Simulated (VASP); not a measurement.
# TiAs (P6_3/mmc) in VASP: a series of runs

The runs below take TiAs through relaxation of shape and atoms at fixed volume, single point, with PBEsol, r2SCAN.

Program: VASP 6.6.1. These are calculated values, not measurements. Logs are shortened: lines on timing, memory, paths and dates and some standing lists are left out, and cuts for length are marked.

## (1) The cell of the first run

It takes space group P6_3/mmc (No. 194, hexagonal). The conventional cell has a = 3.639 Å, b = 3.639 Å, c = 6.138 Å, α = 90.00°, β = 90.00°, γ = 120.00°. Within 3.4 Å of Ti (site symmetry -3m) lie 6 As at 2.60 Å and 2 Ti at 3.07 Å. Within 3.4 Å of As (site symmetry -6m2) lie 6 Ti at 2.60 Å.

## (2) Relaxation of shape and atoms at fixed volume, PBEsol (17.60 Å³/atom)

File INCAR:

```
PREC = Accurate
ENCUT = 600
EDIFF = 1E-7
ISMEAR = 0
SIGMA = 0.1
LREAL = F
LASPH = T
NELM = 100
ALGO = Normal
ISIF = 4
LWAVE = F
LCHARG = F
GGA = PS
IBRION = 2
NSW = 50
EDIFFG = -0.01
```

File KPOINTS:

```
Automatic mesh
0
Gamma
  12 12 8
```

File POSCAR:

```
TiAs
1.0
    3.6392885844      0.0000000000      0.0000000000
   -1.8196442922      3.1517163658      0.0000000000
    0.0000000000      0.0000000000      6.1378925044
Ti As
2 2
Direct
    0.0000000000      0.0000000000      0.5000000000
    0.0000000000      0.0000000000      0.0000000000
    0.6666666667      0.3333333333      0.7500000000
    0.3333333333      0.6666666667      0.2500000000
```

Potentials or basis: VASP PAW PBE potentials, release 64 (Ti_sv, As).

Launch:

```
$ cat potpaw_PBE.64/Ti_sv/POTCAR potpaw_PBE.64/As/POTCAR > POTCAR
$ mpirun -np 1 vasp_std > vasp.out
```

OUTCAR:

```text
PREC = Accurate
   ENCUT = 600
   EDIFF = 1E-7
   ISMEAR = 0
   LREAL = F
   LASPH = T
   NELM = 100
   ISIF = 4
   GGA = PS
   IBRION = 2
   NSW = 50
   EDIFFG = -0.01

 ion  position               nearest neighbor table
   1  0.000  0.000  0.500-   3 2.60   4 2.60   3 2.60   4 2.60   3 2.60   4 2.60
   2  0.000  0.000  0.000-   3 2.60   4 2.60   3 2.60   4 2.60   3 2.60   4 2.60
   3  0.667  0.333  0.750-   1 2.60   2 2.60   1 2.60   2 2.60   1 2.60   2 2.60
   4  0.333  0.667  0.250-   1 2.60   2 2.60   1 2.60   2 2.60   1 2.60   2 2.60

  LATTYP: Found a hexagonal cell.
 ALAT       =     3.6392885844
 C/A-ratio  =     1.6865638330

  Lattice vectors:

 A1 = (   3.6392885844,   0.0000000000,   0.0000000000)
 A2 = (  -1.8196442922,   3.1517163658,   0.0000000000)
 A3 = (   0.0000000000,   0.0000000000,   6.1378925044)

Analysis of symmetry for initial positions (statically):
=====================================================================
 Subroutine PRICEL returns:
 Original cell was already a primitive cell.

 Routine SETGRP: Setting up the symmetry group for a
 hexagonal supercell.

 Subroutine GETGRP returns: Found 24 space group operations
 (whereof 12 operations were pure point group operations)
 out of a pool of 24 trial point group operations.

The static configuration has the point symmetry D_3d.
 The point group associated with its full space group is D_6h.

Analysis of symmetry for dynamics (positions and initial velocities):
=====================================================================
 Subroutine PRICEL returns:
 Original cell was already a primitive cell.

 Routine SETGRP: Setting up the symmetry group for a
 hexagonal supercell.

 Subroutine GETGRP returns: Found 24 space group operations
 (whereof 12 operations were pure point group operations)
 out of a pool of 24 trial point group operations.

The dynamic configuration has the point symmetry D_3d.
 The point group associated with its full space group is D_6h.

 Subroutine INISYM returns: Found 24 space group operations
 (whereof 12 operations are pure point group operations),
 and found     1 'primitive' translations

----------------------------------------------------------------------------------------

                                     Primitive cell

  volume of cell :      70.4017

  direct lattice vectors                    reciprocal lattice vectors
     3.639288584  0.000000000  0.000000000     0.274778979  0.158643717  0.000000000
    -1.819644292  3.151716366  0.000000000     0.000000000  0.317287435  0.000000000
[... 96 lines left out ...]
   ISYM   =      2    0-nonsym 1-usesym 2-fastsym
   POTIM  = 0.5000    time-step for ionic-motion
   TEBEG  =    0.0;   TEEND  =   0.0 temperature during run
   PSTRESS=    0.0 pullay stress
   NELECT =      34.0000    total number of electrons
   NUPDOWN=      -1.0000    fix difference up-down
   EMIN   =  10.00;   EMAX   =-10.00  energy-range for DOS
   EFERMI =   0.00;   METHOD = LEGACY
   ISMEAR =     0;   SIGMA  =   0.10  broadening in eV -4-tet -1-fermi 0-gaus
   EFERMI_NEDOS =   21; number of points for ismear=-14 and -15
   IALGO  =     38    algorithm
   IMIX   =      4    mixing-type and parameters
     AMIX     =   0.40;   BMIX     =  1.00
     AMIX_MAG =   1.60;   BMIX_MAG =  1.00
  volume/ion in A,a.u.               =      17.60       118.77
  Fermi-wavevector in a.u.,A,eV,Ry     =   1.284419  2.427201 22.445981  1.649733
  Thomas-Fermi vector in A             =   2.416614
   LORBIT       =      0    0 simple, 1 ext, 2 COOP (PROOUT), +10 PAW based schemes
   GGA     = PS    functional components
   LHFCALC =     F    Hartree Fock is set to
   AEXX    =    0.0000 exact exchange contribution
   IVDW    =     0    specifies the selected vdW correction
   LEPSILON=     F    determine dielectric tensor
   LRPA    =     F    only Hartree local field effects (RPA)
 conjugate gradient relaxation of ions
 non-spin polarized calculation
 Gauss-broadening in eV      SIGMA  =   0.10
  energy-cutoff  :      600.00
  volume of cell :       70.40
 maximum number of plane-waves:      2382
 NGX is ok and might be reduce to    30
   NGX = 15   NGY = 15   NGZ = 25

--------------------------------------- Ionic step        1  -------------------------------------------

 number of electron      33.9999994 magnetization

 Free energy of the ion-electron system (eV)
  ---------------------------------------------------
  ext. energy  EPLUGINS =         0.00000000
  ---------------------------------------------------
  free energy    TOTEN  =       -30.72878581 eV

  energy without entropy =      -30.71142903  energy(sigma->0) =      -30.72010742

------------------------ aborting loop because EDIFF is reached ----------------------------------------

  FORCE on cell =-STRESS in cart. coord.  units (eV):
  Direction    XX          YY          ZZ          XY          YZ          ZX
  --------------------------------------------------------------------------------------
  -------------------------------------------------------------------------------------
  Total       -1.3620371     -1.3620371     -1.6558402      0.0000000     -0.0000000     -0.0000000
  in kB      -30.9967834    -30.9967834    -37.6830561      0.0000000     -0.0000000     -0.0000000
  external PRESSURE =     -33.2255410 kB  Pullay stress =       0.0000000 kB
[... 63 lines left out ...]
--------------------------------------- Ionic step        3  -------------------------------------------

 number of electron      33.9999997 magnetization

 Free energy of the ion-electron system (eV)
  ---------------------------------------------------
  ext. energy  EPLUGINS =         0.00000000
  ---------------------------------------------------
  free energy    TOTEN  =       -30.72967818 eV

  energy without entropy =      -30.71259105  energy(sigma->0) =      -30.72113462

 E-fermi :   7.5388     XC(G=0): -11.2462

 val. band max:        7.5383594227   @ k =   0.0833   0.0833   0.2500
 cond. band min:       7.5437299226   @ k =   0.3333   0.0833   0.3750
 fundamental gap:      0.0053704999
 Fermi energy:         7.5387963592

 k-point     1 :       0.0000    0.0000    0.0000
  band No.  band energies     occupation
      1     -49.5542      2.00000
      2     -49.5297      2.00000
      3     -25.9659      2.00000
      4     -25.9659      2.00000
      5     -25.9389      2.00000
      6     -25.9389      2.00000
[... 565 lines left out ...]
     20       8.7779      0.00000
     21       8.9375      0.00000

 [... further k-points ...]
[... 5 lines left out ...]
  --------------------------------------------------------------------------------------
  -------------------------------------------------------------------------------------
  Total       -1.3976731     -1.3976731     -1.4176062      0.0000000      0.0000000     -0.0000000
  in kB      -31.8077757    -31.8077757    -32.2614060      0.0000000      0.0000000     -0.0000000
  external PRESSURE =     -31.9589858 kB  Pullay stress =       0.0000000 kB
[... 19 lines left out ...]
  FREE ENERGIE OF THE ION-ELECTRON SYSTEM (eV)
  ---------------------------------------------------
  free  energy   TOTEN  =       -30.7296781850 eV

  energy  without entropy=      -30.7125910502  energy(sigma->0) =      -30.72113462

 reached required accuracy - stopping structural energy minimisation
```

Run time: 3.8 min. Hardware: 1 thread of Intel Xeon Platinum 8488C (Sapphire Rapids), shared host; peak memory 0.32 GiB.

What came out:

```
Free energy               : -30.7297 eV
Energy gained by relaxing : 0.2 meV/atom
Ionic steps               : 3
Pressure after relaxing   : -3.2 GPa
Band gap on the k mesh    : zero (bands 17 and 18 overlap by 0.85 eV)
```

The path:
| step | energy change (eV) | largest force (eV/Å) | pressure (GPa) | volume (Å³) |
| --- | --- | --- | --- | --- |
| 1 | 0.0000 | 0.0000 | -3.32 | 70.40 |
| 2 | -0.0006 | 0.0000 | -3.27 | 70.40 |
| 3 | -0.0009 | 0.0000 | -3.20 | 70.40 |

Final structure:
```yaml
crystal:
  lattice:
    - [3.64955, 0.00000, 0.00000]
    - [-1.82477, 3.16060, 0.00000]
    - [0.00000, 0.00000, 6.10343]
  atoms:
    - { symbol: Ti, position: [0.00000, 0.00000, 0.50000] }
    - { symbol: Ti, position: [0.00000, 0.00000, 0.00000] }
    - { symbol: As, position: [0.66667, 0.33333, 0.75000] }
    - { symbol: As, position: [0.33333, 0.66667, 0.25000] }
```

Caveat: the PAW data sets were made with another functional, which shifts forces and pressure a little.

## (3) Single point, r2SCAN (strained)

File POSCAR:

```
TiAs
1.0
    3.6703982034      0.0000000000      0.0000000000
   -1.8351991017      3.1786580862      0.0000000000
    0.0000000000      0.0000000000      6.0979990913
Ti As
2 2
Direct
    0.0000000000      0.0000000000      0.5000000000
    0.0000000000      0.0000000000      0.0000000000
    0.6666666700      0.3333333300      0.7500000000
    0.3333333300      0.6666666700      0.2500000000
```

File INCAR.step1:

```
SYSTEM = TiAs
ALGO = Normal ; EDIFF = 1E-4
ENCUT = 520 ; GGA = PE
ISMEAR = 0 ; LASPH = .True.
LCHARG = .False. ; LREAL = .False.
LWAVE = .True. ; NBANDS = 25
NELM = 80 ; PREC = Accurate
SIGMA = 0.1
```

File INCAR.step2:

```
SYSTEM = TiAs
ALGO = Normal ; EDIFF = 1E-7
ENCUT = 520 ; ISIF = 2
ISMEAR = 0 ; ISTART = 1
LASPH = .True. ; LCHARG = .False.
LMIXTAU = .True. ; LREAL = .False.
LWAVE = .False. ; METAGGA = R2SCAN
NBANDS = 25 ; NELM = 80
PREC = Accurate ; SIGMA = 0.1
```

File KPOINTS:

```
k-points
0
Gamma
  15 15 8
  0 0 0
```

Potentials or basis: VASP PAW PBE potentials, release 64 (Ti_sv, As).

Launch:

```
$ cat potpaw_PBE.64/Ti_sv/POTCAR potpaw_PBE.64/As/POTCAR > POTCAR
$ cp INCAR.step1 INCAR
$ mpirun -np 1 vasp_std > vasp.out
$ cp INCAR.step2 INCAR
$ mpirun -np 1 vasp_std > vasp.out
```

Run time: 20 min. Hardware: 1 thread of Oxide Virtual Turin-like, shared host; peak memory 0.31 GiB.

It converged, with:

| Property | Result |
| --- | --- |
| Free energy | -59.5617 eV |
| Pressure | -1.0 GPa |
| Band gap on the k mesh | zero (bands 17 and 18 overlap by 0.90 eV) |

Stress tensor (GPa, compression positive):
```
-0.59  0.00  0.00
 0.00 -0.59  0.00
 0.00  0.00 -1.73
```

Levels at points of the mesh, in eV from the Fermi level:
```tsv
k point	band 14	band 15	band 16	band 17	band 18	band 19	band 20	band 21
(0.00, 0.00, 0.00)	-1.48	-0.14	-0.14	-0.13	-0.13	0.44	0.66	0.66
(0.00, 0.00, 0.50)	-2.19	-2.19	-2.19	0.46	0.46	0.46	0.46	0.96
```

Caveat: the cell differs from its parent crystal (strained); the PAW data sets were made with another functional, which shifts forces and pressure a little.
